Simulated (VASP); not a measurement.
Input of a VASP 6.6.1 run:

Contents of INCAR:

```
SYSTEM = CsNbO3
ALGO = Fast
EDIFF = 1E-6
ENCUT = 520
GGA = CA
ISIF = 2
ISMEAR = 0
LASPH = .TRUE.
LCHARG = .FALSE.
LREAL = .FALSE.
LWAVE = .FALSE.
NBANDS = 28
NELM = 100
PREC = Accurate
SIGMA = 0.05
```

The input KPOINTS:

```
k-points
0
G
  8 8 8
  0 0 0
```

POSCAR

```
CsNbO3
1.0
    4.0404914689      0.0000000000      0.0000000000
    0.0000000000      4.0404914689      0.0000000000
    0.0000000000      0.0000000000      4.4445406158
Cs Nb O
1 1 3
Direct
    0.0000000000      0.0000000000      0.0000000000
    0.5000000000      0.5000000000      0.5000000000
    0.0000000000      0.5000000000      0.5000000000
    0.5000000000      0.0000000000      0.5000000000
    0.5000000000      0.5000000000      0.0000000000
```

Potentials or basis: VASP PAW LDA potentials, release 64 (Cs_sv, Nb_sv, O).

The run is started by

```sh
$ cat potpaw_LDA.64/Cs_sv/POTCAR potpaw_LDA.64/Nb_sv/POTCAR potpaw_LDA.64/O/POTCAR > POTCAR
$ mpirun -np 1 vasp_std > vasp.out
```

Problem. What does it give for the pressure?

Solution. -9.8 GPa.

Problem. What does it give for the band gap on the k mesh?

Solution. 0.65 eV, indirect (least direct gap 0.91 eV).

Stress tensor (GPa, compression positive):
```
 -4.05   0.00   0.00
  0.00  -4.05   0.00
  0.00   0.00 -21.41
```

Caveat: spin-orbit coupling is left out, which moves the levels of the heavy elements. A k mesh can miss the band edges.

The LDA single point behind this (5 atoms in its input) took 5.5 min (wall time) on one MPI rank of Intel Xeon Platinum 8259CL (Skylake/Cascade Lake). The host was shared with other jobs.
